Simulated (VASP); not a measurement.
# SrAg4Sb2 (R-3m) in VASP: single point with PBEsol

Aim: the single point of SrAg4Sb2 with PBEsol.

Program: VASP 6.6.1. These are calculated values, not measurements. Logs are shortened: lines on timing, memory, paths and dates and some standing lists are left out, and cuts for length are marked.

## (1) The cell of the first run

It takes space group R-3m (No. 166, trigonal). The conventional cell has a = 4.740 Å, b = 4.740 Å, c = 25.029 Å, α = 90.00°, β = 90.00°, γ = 120.00°. Within 4.4 Å of Sr (site symmetry -3m) lie 6 Sb at 3.37 Å and 8 Ag at 3.56 to 3.78 Å. Ag (site symmetry 3m) has 4 Sb at 2.81 to 3.16 Å and 9 Ag at 2.90 to 3.50 Å and 1 Sr at 3.56 Å within 3.7 Å. Within 3.8 Å of Ag (site symmetry 3m) lie 3 Sb at 2.81 Å and 7 Ag at 2.90 to 3.50 Å and 3 Sr at 3.78 Å. Within 3.7 Å of Sb (site symmetry 3m) lie 7 Ag at 2.81 to 3.16 Å and 3 Sr at 3.37 Å.

## (2) Single point, PBEsol

The input, INCAR:

```
PREC     = Accurate       # precision mode
ENCUT    = 520            # plane-wave cutoff, eV
EDIFF    = 1E-6           # SCF threshold, eV
ISMEAR   = -1             # smearing method
SIGMA    = 0.05           # smearing width, eV
LREAL    = False          # projectors in reciprocal space
LASPH    = True           # aspherical terms in the spheres
NELM     = 80             # most SCF steps
ALGO     = Normal         # electronic algorithm
ISIF     = 2              # what is computed and relaxed
LWAVE    = False          # write WAVECAR
LCHARG   = False          # write CHGCAR
GGA      = PS             # functional
NBANDS   = 41             # bands
```

The input, KPOINTS:

```
regular mesh
0
Gamma
  8 8 8
```

The input, POSCAR:

```
SrAg4Sb2
1.0
    2.3702000000      1.3684356080      8.3430000000
   -2.3702000000      1.3684356080      8.3430000000
    0.0000000000     -2.7368712161      8.3430000000
Sr Ag Sb
1 4 2
Direct
    0.0000000000      0.0000000000      0.0000000000
    0.1422606846      0.1422606846      0.1422606846
    0.8577393154      0.8577393154      0.8577393154
    0.4372238008      0.4372238008      0.4372238008
    0.5627761992      0.5627761992      0.5627761992
    0.2544302741      0.2544302741      0.2544302741
    0.7455697259      0.7455697259      0.7455697259
```

Potentials or basis: VASP PAW PBE potentials, release 64 (Sr_sv, Ag, Sb).

The run is started by

```sh
> cat potpaw_PBE.64/Sr_sv/POTCAR potpaw_PBE.64/Ag/POTCAR potpaw_PBE.64/Sb/POTCAR > POTCAR
> mpirun -np 1 vasp_std > vasp.out
```

OUTCAR:

```text
PREC = Accurate
   ENCUT = 520
   EDIFF = 1E-6
   ISMEAR = -1
   LREAL = False
   LASPH = True
   NELM = 80
   ISIF = 2
   GGA = PS

 ion  position               nearest neighbor table
   1  0.000  0.000  0.000-   7 3.37   7 3.37   6 3.37   6 3.37   7 3.37   6 3.37   3 3.56   2 3.56
                             4 3.78   5 3.78   4 3.78   5 3.78   4 3.78   5 3.78
   2  0.142  0.142  0.142-   6 2.81   4 2.90   4 2.90   4 2.90   3 3.00   3 3.00   3 3.00   7 3.16
                             7 3.16   7 3.16   5 3.50   5 3.50   5 3.50   1 3.56
   3  0.858  0.858  0.858-   7 2.81   5 2.90   5 2.90   5 2.90   2 3.00   2 3.00   2 3.00   6 3.16
                             6 3.16   6 3.16   4 3.50   4 3.50   4 3.50   1 3.56
   4  0.437  0.437  0.437-   7 2.81   7 2.81   7 2.81   2 2.90   2 2.90   2 2.90   5 3.14   3 3.50
                             3 3.50   3 3.50   1 3.78   1 3.78   1 3.78
   5  0.563  0.563  0.563-   6 2.81   6 2.81   6 2.81   3 2.90   3 2.90   3 2.90   4 3.14   2 3.50
                             2 3.50   2 3.50   1 3.78   1 3.78   1 3.78
   6  0.254  0.254  0.254-   5 2.81   5 2.81   5 2.81   2 2.81   3 3.16   3 3.16   3 3.16   1 3.37
                             1 3.37   1 3.37
   7  0.746  0.746  0.746-   4 2.81   4 2.81   4 2.81   3 2.81   2 3.16   2 3.16   2 3.16   1 3.37
                             1 3.37   1 3.37

  LATTYP: Found a trigonal (rhomboedric) cell.
 ALAT       =     8.7804392289
 COS(alpha) =     0.8542637802

  Lattice vectors:

 A1 = (   2.3702000000,   1.3684356080,   8.3430000000)
 A2 = (  -2.3702000000,   1.3684356080,   8.3430000000)
 A3 = (   0.0000000000,  -2.7368712161,   8.3430000000)

Analysis of symmetry for initial positions (statically):
=====================================================================
 Subroutine PRICEL returns:
 Original cell was already a primitive cell.

 Routine SETGRP: Setting up the symmetry group for a
 trigonal (rhombohedral) supercell.

 Subroutine GETGRP returns: Found 12 space group operations
 (whereof 12 operations were pure point group operations)
 out of a pool of 12 trial point group operations.

The static configuration has the point symmetry D_3d.

Analysis of symmetry for dynamics (positions and initial velocities):
=====================================================================
 Subroutine PRICEL returns:
 Original cell was already a primitive cell.

 Routine SETGRP: Setting up the symmetry group for a
 trigonal (rhombohedral) supercell.

 Subroutine GETGRP returns: Found 12 space group operations
 (whereof 12 operations were pure point group operations)
 out of a pool of 12 trial point group operations.

The dynamic configuration has the point symmetry D_3d.

 Subroutine INISYM returns: Found 12 space group operations
 (whereof 12 operations are pure point group operations),
 and found     1 'primitive' translations

----------------------------------------------------------------------------------------

                                     Primitive cell

  volume of cell :     162.3614

  direct lattice vectors                    reciprocal lattice vectors
     2.370200000  1.368435608  8.343000000     0.210952662  0.121793576  0.039953654
    -2.370200000  1.368435608  8.343000000    -0.210952662  0.121793576  0.039953654
     0.000000000 -2.736871216  8.343000000     0.000000000 -0.243587153  0.039953654

  length of vectors
     8.780439229  8.780439229  8.780439229     0.246842045  0.246842045  0.246842045

  position of ions in fractional coordinates (direct lattice)
     0.000000000  0.000000000  0.000000000
     0.142260685  0.142260685  0.142260685
     0.857739315  0.857739315  0.857739315
     0.437223801  0.437223801  0.437223801
     0.562776199  0.562776199  0.562776199
     0.254430274  0.254430274  0.254430274
     0.745569726  0.745569726  0.745569726

  ion indices of the primitive-cell ions
   primitive index   ion index
                 1           1
                 2           2
                 3           3
                 4           4
                 5           5
                 6           6
                 7           7

----------------------------------------------------------------------------------------

 KPOINTS: regular mesh

Automatic generation of k-mesh.
 Grid dimensions read from file:
 generate k-points for:    8    8    8

 Generating k-lattice:

  Cartesian coordinates                     Fractional coordinates (reciprocal lattice)
     0.026369083  0.015224197  0.004994207     0.125000000  0.000000000  0.000000000
    -0.026369083  0.015224197  0.004994207     0.000000000  0.125000000  0.000000000
     0.000000000 -0.030448394  0.004994207     0.000000000  0.000000000  0.125000000

  Length of vectors
     0.030855256  0.030855256  0.030855256

  Shift w.r.t. Gamma in fractional coordinates (k-lattice)
     0.000000000  0.000000000  0.000000000

 Subroutine IBZKPT returns following result:
 ===========================================

 Found     65 irreducible k-points:

 Following reciprocal coordinates:
            Coordinates               Weight
  0.000000  0.000000  0.000000      1.000000
  0.125000  0.000000  0.000000      6.000000
  0.250000  0.000000  0.000000      6.000000
  0.375000 -0.000000 -0.000000      6.000000
  0.500000  0.000000  0.000000      3.000000
  0.125000  0.125000  0.000000      6.000000
[... 16 lines left out ...]
  0.250000  0.125000  0.125000      6.000000
  0.375000  0.125000  0.125000      6.000000
 [... further k-points ...]
   k-points           NKPTS =     65   k-points in BZ     NKDIM =     65   number of bands    NBANDS=     41
   number of dos      NEDOS =    301   number of ions     NIONS =      7
   total plane-waves  NPLWV = 343000
   dimension x,y,z NGX =    70 NGY =   70 NGZ =   70
   dimension x,y,z NGXF=   140 NGYF=  140 NGZF=  140
   ions per type =               1   4   2
   NGX,Y,Z   is equivalent  to a cutoff of  13.25, 13.25, 13.25 a.u.
   NGXF,Y,Z  is equivalent  to a cutoff of  26.51, 26.51, 26.51 a.u.
 SYSTEM =  unknown system
   PREC   = accura    normal or accurate (medium, high low for compatibility)
   ISTART =      0    job   : 0-new  1-cont  2-samecut
   ICHARG =      2    charge: 1-file 2-atom 10-const
   ISPIN  =      1    spin polarized calculation?
   LNONCOLLINEAR =      F non collinear calculations
   LSORBIT =      F    spin-orbit coupling
   LASPH  =      T    aspherical Exc in radial PAW
   ENCUT  =  520.0 eV  38.22 Ry    6.18 a.u.  16.33 16.33 16.33*2*pi/ulx,y,z
   NELM   =     80;   NELMIN=  2; NELMDL= -5     # of ELM steps
   EDIFF  = 0.1E-05   stopping-criterion for ELM
   LREAL  =      F    real-space projection
   EDIFFG = 0.1E-04   stopping-criterion for IOM
   NSW    =      0    number of steps for IOM
   IBRION =     -1    ionic relax: 0-MD 1-quasi-New 2-CG
   NFREE  =      0    steps in history (QN), initial steepest desc. (CG)
   ISIF   =      2    stress and relaxation
   ISYM   =      2    0-nonsym 1-usesym 2-fastsym
   POTIM  = 0.5000    time-step for ionic-motion
   TEBEG  =    0.0;   TEEND  =   0.0 temperature during run
   PSTRESS=    0.0 pullay stress
   NELECT =      64.0000    total number of electrons
   NUPDOWN=      -1.0000    fix difference up-down
   EMIN   =  10.00;   EMAX   =-10.00  energy-range for DOS
   EFERMI =   0.00;   METHOD = LEGACY
   ISMEAR =    -1;   SIGMA  =   0.05  broadening in eV -4-tet -1-fermi 0-gaus
   EFERMI_NEDOS =   21; number of points for ismear=-14 and -15
   IALGO  =     38    algorithm
   IMIX   =      4    mixing-type and parameters
     AMIX     =   0.40;   BMIX     =  1.00
     AMIX_MAG =   1.60;   BMIX_MAG =  1.00
  volume/ion in A,a.u.               =      23.19       156.52
  Fermi-wavevector in a.u.,A,eV,Ry     =   1.200348  2.268329 19.603757  1.440836
  Thomas-Fermi vector in A             =   2.336186
   LORBIT       =      0    0 simple, 1 ext, 2 COOP (PROOUT), +10 PAW based schemes
   GGA     = PS    functional components
   LHFCALC =     F    Hartree Fock is set to
   AEXX    =    0.0000 exact exchange contribution
   IVDW    =     0    specifies the selected vdW correction
   LEPSILON=     F    determine dielectric tensor
   LRPA    =     F    only Hartree local field effects (RPA)
 non-spin polarized calculation
  energy-cutoff  :      520.00
  volume of cell :      162.36
 maximum number of plane-waves:      4399
 NGX is ok and might be reduce to    70
   NGX = 33   NGY = 33   NGZ = 33

 number of electron      64.0000003 magnetization

 Free energy of the ion-electron system (eV)
  ---------------------------------------------------
  ext. energy  EPLUGINS =         0.00000000
  ---------------------------------------------------
  free energy    TOTEN  =       -26.38512889 eV

  energy without entropy =      -26.37510256  energy(sigma->0) =      -26.38011572

 E-fermi :   6.8903     XC(G=0): -10.6821

 val. band max:        6.8788133070   @ k =   0.0000   0.0000   0.0000
 cond. band min:       6.8947053202   @ k =   0.5000   0.5000   0.3750
 fundamental gap:      0.0158920132
 Fermi energy:         6.8902767782

 k-point     1 :       0.0000    0.0000    0.0000
  band No.  band energies     occupation
      1     -28.7763      2.00000
      2     -10.8756      2.00000
      3     -10.8098      2.00000
      4     -10.8098      2.00000
      5      -3.7942      2.00000
      6      -3.0883      2.00000
[... 33 lines left out ...]
     40      10.9056      0.00000
     41      10.9064      0.00000

 k-point     2 :       0.1250    0.0000    0.0000
  band No.  band energies     occupation
      1     -28.7759      2.00000
      2     -10.8719      2.00000
      3     -10.8221      2.00000
      4     -10.8123      2.00000
      5      -3.6890      2.00000
      6      -3.0510      2.00000
[... 33 lines left out ...]
     40      11.1830      0.00000
     41      11.2660      0.00000

 k-point     3 :       0.2500    0.0000    0.0000
  band No.  band energies     occupation
      1     -28.7749      2.00000
      2     -10.8633      2.00000
      3     -10.8509      2.00000
      4     -10.8184      2.00000
      5      -3.4156      2.00000
      6      -2.9548      2.00000
[... 33 lines left out ...]
     40      10.7423      0.00000
     41      11.8233      0.00000

 k-point     4 :       0.3750   -0.0000   -0.0000
  band No.  band energies     occupation
      1     -28.7740      2.00000
      2     -10.8808      2.00000
      3     -10.8532      2.00000
      4     -10.8244      2.00000
      5      -3.1069      2.00000
      6      -2.8506      2.00000
[... 825 lines left out ...]
     40      10.8476      0.00000
     41      11.0729      0.00000

 k-point    23 :       0.2500    0.1250    0.1250
  band No.  band energies     occupation
      1     -28.7759      2.00000
      2     -10.8721      2.00000
      3     -10.8221      2.00000
      4     -10.8123      2.00000
      5      -3.6554      2.00000
      6      -3.0930      2.00000
[... 33 lines left out ...]
     40      11.0896      0.00000
     41      11.3393      0.00000

 k-point    24 :       0.3750    0.1250    0.1250
  band No.  band energies     occupation
      1     -28.7749      2.00000
      2     -10.8635      2.00000
      3     -10.8509      2.00000
      4     -10.8184      2.00000
      5      -3.3855      2.00000
      6      -2.9864      2.00000
[... 33 lines left out ...]
     40      11.2057      0.00000
     41      11.3839      0.00000

 [... further k-points ...]
[... 5 lines left out ...]
  --------------------------------------------------------------------------------------
  -------------------------------------------------------------------------------------
  Total       -2.3853294     -2.3853294     -1.3128576      0.0000000      0.0000000      0.0000000
  in kB      -23.5383536    -23.5383536    -12.9552364      0.0000000      0.0000000      0.0000000
  external PRESSURE =     -20.0106479 kB  Pullay stress =       0.0000000 kB

 VOLUME and BASIS-vectors are now :
 -----------------------------------------------------------------------------
  energy-cutoff  :      520.00
  volume of cell :      162.36
      direct lattice vectors                 reciprocal lattice vectors
     2.370200000  1.368435608  8.343000000     0.210952662  0.121793576  0.039953654
    -2.370200000  1.368435608  8.343000000    -0.210952662  0.121793576  0.039953654
     0.000000000 -2.736871216  8.343000000     0.000000000 -0.243587153  0.039953654

 POSITION                                       TOTAL-FORCE (eV/Angst)
 -----------------------------------------------------------------------------------
      0.00000      0.00000      0.00000         0.000000      0.000000      0.000000
      0.00000     -0.00000      3.56064         0.000000     -0.000000      0.008443
      0.00000     -0.00000     21.46836         0.000000      0.000000     -0.008443
      0.00000     -0.00000     10.94327         0.000000      0.000000     -0.002998
      0.00000     -0.00000     14.08573         0.000000     -0.000000      0.002998
      0.00000     -0.00000      6.36814         0.000000      0.000000     -0.015496
      0.00000     -0.00000     18.66086         0.000000     -0.000000      0.015496
 -----------------------------------------------------------------------------------
    total drift:                               -0.000000      0.000000     -0.000000

  FREE ENERGIE OF THE ION-ELECTRON SYSTEM (eV)
  ---------------------------------------------------
  free  energy   TOTEN  =       -26.3851288851 eV

  energy  without entropy=      -26.3751025588  energy(sigma->0) =      -26.38011572
```

Wall time 24 min (1 thread of Intel Xeon Platinum 8259CL at 2.50GHz (Skylake/Cascade Lake), shared host); peak memory 0.92 GiB.

Results:

| Item | Value |
| --- | --- |
| Free energy | -26.3851 eV |
| Pressure | -2.0 GPa |
| Largest force | 0.015 eV/Å |
| Band gap on the k mesh | zero (bands 32 and 33 overlap by 0.87 eV) |

Forces on the atoms (eV/Å):
```
Sr   0.000  0.000  0.000
Ag   0.000  0.000  0.008
Ag   0.000  0.000 -0.008
Ag   0.000  0.000 -0.003
Ag   0.000  0.000  0.003
Sb   0.000  0.000 -0.015
Sb   0.000  0.000  0.015
```

Stress tensor (GPa, compression positive):
```
-2.35  0.00  0.00
 0.00 -2.35  0.00
 0.00  0.00 -1.30
```

Levels at points of the mesh, in eV from the Fermi level:
| k point | band 29 | band 30 | band 31 | band 32 | band 33 | band 34 | band 35 | band 36 |
| --- | --- | --- | --- | --- | --- | --- | --- | --- |
| (0.00, 0.00, 0.00) | -0.41 | -0.41 | -0.01 | 0.49 | 0.49 | 0.91 | 1.43 | 2.29 |
| (0.50, 0.00, 0.00) | -2.46 | -2.42 | -2.28 | -0.68 | 0.91 | 1.32 | 1.88 | 2.54 |
| (0.50, 0.50, 0.00) | -2.31 | -1.96 | -1.75 | -0.90 | -0.38 | 1.01 | 1.07 | 3.65 |
| (0.50, 0.50, 0.50) | -0.34 | -0.34 | 0.30 | 0.38 | 0.38 | 0.81 | 2.30 | 2.30 |

Caveat: the PAW data sets were made with another functional, which shifts forces and pressure a little; spin-orbit coupling is left out, which moves the levels of the heavy elements.
